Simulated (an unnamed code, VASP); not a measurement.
# AlRu in two plane-wave programs, part 2 of 2

Wanted: the spread between two codes on one cell, functional and k mesh. The cell is taken from a series of runs on this material, whose earlier steps may have relaxed, scaled, displaced or heated it; both programs get it as it stands.

VASP 6.6.1 and the unnamed code.

So far: Set-up; VASP: zone-centre phonons, PBEsol.

## (3) the unnamed code: zone-centre phonons, PBEsol

Level of this step: the unnamed code beside VASP: Kohn-Sham DFT, plane waves, PBEsol (unnamed code).

The unnamed code runs on its PAW soft_1 files.

The same cell, functional, mesh and smearing now go to the unnamed code, which takes its cutoff from its data sets.

input.yaml reads:

```yaml
crystal:
  lattice:
    - [3.0162905241, 0.0, 0.0]
    - [0.0, 3.0162905241, 0.0]
    - [0.0, 0.0, 2.8569661902]
  atoms:
    - { symbol: Al, position: [0.0, 0.0, 0.0] }
    - { symbol: Ru, position: [0.5, 0.5, 0.5] }
kpoints:
  mp_grid: { grid: [16, 16, 16] }
hamiltonian:
  xc: pbesol
  pseudopotentials: { kind: paw, paw: { folder: soft_1 }, xc_functional: pbe }
scf:
  occupations: { method: methfessel_paxton, width: 0.2 }
output:
  eigenvalues: true
phonons:
  method: dfpt
```

Run with:

```
> dft run input.yaml --threads 4 --pin off --max-ram 10240MiB --backend cpu --events-out ev --progress --plain --runs-dir out
```

Numbers of over 12 decimals in the logs are rounded to 6 here.

Output:

```text
zone centre: on kpoints.mp_grid the ground state, and the responses unless they are solved on pairs of k-points, stand on 729 of the mesh's 4096 k-points, reduced under 8 symmetry operations, with k and −k counted as one. Each operation leaves every solved displacement unchanged or reverses it
Engine: dft, x86_64-unknown-linux-gnu
Pseudopotentials: kind: paw
Pseudopotential: Al, paw, valence charge 3, recommended cutoff 420 eV (normal), soft_1/Al.paw
Pseudopotential: Ru, paw, valence charge 16, recommended cutoff 420 eV (normal), soft_1/Ru.paw
Functional definition: PBEsol
  exchange = pbesol_x
  correlation = pbesol_c
Crystal: 2 atoms, lattice volume = 25.993 Å³
Basis set: ecut = 420 eV, 489 PW (Γ), exchange–correlation on 48×48×40 points (8 copies of the dense FFT grid, shifted against one another)
Bands: 14, of which v1, the nominal top of the filled ones, is band 10 counted from 1 (9 counted from 0)
Symmetry: 16 space group operations
k-points: 729 of 4096 (irreducible under 8 space group operations)
Non-local potential: Al, projectors of the file, l = 0: 2, l = 1: 2, l = 2: 1
Non-local potential: Ru, projectors of the file, l = 0: 3, l = 1: 2, l = 2: 2, l = 3: 1
PAW form: soft (Blöchl's): semilocal exchange-correlation on the pseudo side does not see the compensation charge
PAW frozen core: Al, regenerated for the run's functional, and the local potential with it (the file was generated under x = pbe(κ = 0.804, μ = 0.219515), c = pbe(β = 0.066725))
PAW frozen core: Ru, regenerated for the run's functional, and the local potential with it (the file was generated under x = pbe(κ = 0.804, μ = 0.219515), c = pbe(β = 0.066725))
PAW one-centre angular grid: Al, 110 points (default); XC on 64 Gauss nodes
PAW one-centre angular grid: Ru, 590 points (default); XC on 64 Gauss nodes
Initial density: superposition of atomic densities (chi_scale 0.1, normalization cell, long waves kept (reshape's long-wave potential 0.00 eV rms))
Initial wavefunctions: pseudopotential atomic-orbital guess
Functional: x = pbesol(κ = 0.804, μ = 0.123457), c = pbesol(β = 0.046)
SCF iter   1: F=—  HF=-6343.345500 eV  |F-HF|=—  |Δ(HF+E_count)|=         —  Δρ=1.17e-1  dr2=4.21e0  ethr=3.10e-3  ⟨swp⟩=4.9  Hψ=49101  notcnv=0
preconditioner: auto → none  [metal: Δε(μ)=0.005 eV  Ē_g=9.004 eV  σ=0.200 eV  W_gap=0.02  n_scr=6 (ndim 8)  ℏωp=24.2 eV  f_vac=0.000  D(μ)=1.40/eV (n_scr^D=18)  sad-step TF]
SCF iter   2: F=—  HF=-6342.683155 eV  |F-HF|=—  |Δ(HF+E_count)|=   6.62e-1  S|Δr|=    0.00e0  Δρ=6.97e-2  dr2=1.55e0  ethr=3.10e-3  ⟨swp⟩=2.9  Hψ=23571  notcnv=0  defer=58
SCF iter   3: F=—  HF=-6342.316269 eV  |F-HF|=—  |Δ(HF+E_count)|=   3.67e-1  S|Δr|=    0.00e0  Δρ=3.91e-3  dr2=3.84e-3  ethr=3.10e-3  ⟨swp⟩=2.1  Hψ=17165  notcnv=0  defer=58
SCF iter   4: F=—  HF=-6342.315795 eV  |F-HF|=—  |Δ(HF+E_count)|=   4.74e-4  S|Δr|=    0.00e0  Δρ=4.56e-4  dr2=1.10e-5  ethr=2.02e-5  ⟨swp⟩=1.5  Hψ=16968  notcnv=0  defer=58
SCF iter   5: F=—  HF=-6342.315806 eV  |F-HF|=—  |Δ(HF+E_count)|=   1.10e-5  S|Δr|=    0.00e0  Δρ=1.07e-4  dr2=2.14e-6  ethr=5.79e-8  ⟨swp⟩=2.0  Hψ=17015  notcnv=0  defer=58
SCF iter   6: F=—  HF=-6342.315802 eV  |F-HF|=—  |Δ(HF+E_count)|=   3.90e-6  S|Δr|=    0.00e0  Δρ=9.47e-6  dr2=1.77e-8  ethr=1.13e-8  ⟨swp⟩=2.1  Hψ=15812  notcnv=0  defer=58
SCF iter   7: F=—  HF=-6342.315802 eV  |F-HF|=—  |Δ(HF+E_count)|=   3.82e-9  S|Δr|=    0.00e0  Δρ=2.69e-6  dr2=1.72e-9  ethr=9.30e-11  ⟨swp⟩=2.4  Hψ=15990  notcnv=0  defer=58
SCF iter   8: F=—  HF=-6342.315802 eV  |F-HF|=—  |Δ(HF+E_count)|=  6.42e-10  S|Δr|=    0.00e0  Δρ=3.68e-7  dr2=2.03e-11  ethr=9.07e-12  ⟨swp⟩=2.7  Hψ=16660  notcnv=0  defer=58
SCF iter   9: F=-6342.315802 eV  HF=-6342.315802 eV  |F-HF|=9.09e-13  |Δ(HF+E_count)|=  7.28e-12  S|Δr|=    0.00e0  Δρ=5.86e-8  dr2=2.86e-13  ethr=1.00e-12  ⟨swp⟩=5.5  Hψ=38833  notcnv=0
SCF 1 converged in 9 iterations: F = -6342.315802 eV  dr2 = 2.86e-13
  greatest PAW one-centre occupation: 1.000 electrons in one spin orbital (limit 2), on the Ru atom at site 1 (counted from 0), in its partial waves of l = 0
DFPT response loops at Γ: preconditioner auto → Kerker (q_TF=auto, 2.589 Å⁻¹) (partly filled bands, converged f_vac=0.000); β = 1.00, the filter's whole step (`scf.mixing.beta` (0.50) is not read by the response loops under this deck's `scf.mixing.preconditioner`; to damp them name `kerker` or `kerker_dos`, under which they read `scf.mixing.beta`, and type it under 1.00, their step now; both keys bind the ground state too); Broyden in place of MSR1
SCF converged after 9 iterations
Stability not checked: this state was not tested for a lower state beside it, because cold or Methfessel-Paxton smearing, or corrected tetrahedra, fill the levels in a way that the test cannot read (fill_not_monotonic; see scf.lower_state_search)
Free energy (F): -6342.315802 eV
Harris-Foulkes:  -6342.315802 eV  (|F-HF|=9.09e-13)
Internal energy: -6342.314741 eV  (E = F + TS)
E sigma→0 (E₀):  -6342.315537 eV
Entropy (-TS):   -0.001061 eV (-0.530 meV/atom)
Fermi energy:    16.496428 eV
--- Per-component energies (eV) ---
  E_band       = -113.836426
  E_kinetic    = 489.583071
  E_local      = -1786.657383  (includes V_loc(G=0)·N_el)
  E_nonlocal   = 427.646547
  E_hartree    = 647.789163
  E_xc         = -208.830572
  E_vxc        = -246.886047  (∫ρ·V_xc dr)
  E_paw        = -3898.726996  (= ΣΔE_a)
  E_vpaw       = -293.101584  (= ΣTr[D̂ρ^β])
  E_aug_tail   = 0.000656  (compensation charges beyond the density's cutoff)
  E_ewald      = -2013.391662
  E_core_change = 0.272436  (= ΣΔE_core)
  E_smearing   = -0.001061  (= −TS)
  E_closure    = 0.000000  (closes the sum)
  Σ components = -6342.315802   (vs F -6342.315802, Δ=0.00e0)
--- Band table (eV; the first three rows and the last of 729) ---
  k-point 0: bands = [... 6 lower, 12.7007, 16.4274, 16.8073, 16.8073, 22.1132, 22.1132, 23.8438, 27.3463]
  k-point 1: bands = [... 6 lower, 12.7488, 16.4404, 16.6776, 16.6776, 22.2909, 22.2909, 23.3379, 27.5241]
  k-point 2: bands = [... 6 lower, 12.8753, 16.3435, 16.3435, 16.4779, 22.2849, 22.7700, 22.7700, 27.0390]
  k-point 728: bands = [... 6 lower, 11.7471, 17.9717, 18.3643, 19.2609, 20.5203, 20.5203, 20.8869, 24.7876]
--- Phonons (Γ-DFPT): 4 representative perturbations + reference, on 729 of 4096 k-points (Σ response iterations 12) ---
  k mesh reduced under 8 symmetry operations, with k and −k counted as one. Each operation leaves every solved displacement unchanged or reverses it
  ASR residual: 5.553e-5 → 0.000e0 eV/Å²; symmetrization residual: 1.325e-6 eV/Å²
  ASR residual per site (eV/Å²): 1.20e-5 5.55e-5
  Γ frequencies (cm⁻¹): 0.00 0.00 0.00 320.34 332.90 332.90
  non-analytic LO–TO correction: not included (Born effective charges unavailable; polar crystals: no LO–TO splitting at Γ)
```

The job ended after 19 s (4 threads of Intel Xeon Platinum 8488C (Sapphire Rapids), shared host; peak memory 1 GiB).

## (4) Differences

Known differences besides the potentials themselves: the data sets hold 19 valence electrons in the unnamed code (on its PAW soft_1 files) and 17 in VASP; the cutoff is 420 eV in the unnamed code and 500 eV in VASP; the unnamed code makes its cores anew for this functional, VASP keeps those of its PBE data sets. Total energies have different zeros and are not compared.

Both answers:

```csv
quantity,unnamed code,VASP,difference
optical mode 1 (cm⁻¹),320.3,321.9,-0.49 %
optical mode 2 to 3 (cm⁻¹),332.9,334.7,-0.54 %
```

Modes are paired by rising frequency, not by their patterns, so a pair may set unlike modes beside each other; they are those without the splitting of longitudinal modes.

## (5) Results

| Property | Result |
| --- | --- |
| r.m.s. difference of the optical zone-centre modes, each program's sorted by frequency (zone-centre phonons, PBEsol) | 1.7 cm⁻¹ |
| difference in optical mode 2 to 3 (zone-centre phonons, PBEsol) | -0.5 % |

In words: The r.m.s. difference of the optical zone-centre modes, each program's sorted by frequency is 1.7 cm⁻¹ (zone-centre phonons, PBEsol). The data sets hold unlike numbers of valence electrons (19 in the unnamed code and 17 in VASP), so part of the differences may come from the potentials. Among the rows given in per cent, the largest difference of the zone-centre phonons, PBEsol pair is in optical mode 2 to 3, -0.5 %. How closely two codes agree says nothing of how well the functional describes the real material.

[Lines on the potential files, build, host, timing and source positions are cut from VASP's logs without a mark.]

[Logs are printed without paths, hosts, clocks, repeated set-up lines and the standing remarks that a program may print on its own settings, such as how far it seeks lower states.]

[Hosts, paths, dates, database ids (printed as entryN), source tags and the programs' standing remarks are cut or masked in the printed files.]

[VASP runs that did not converge can be left out without a line of their own.]
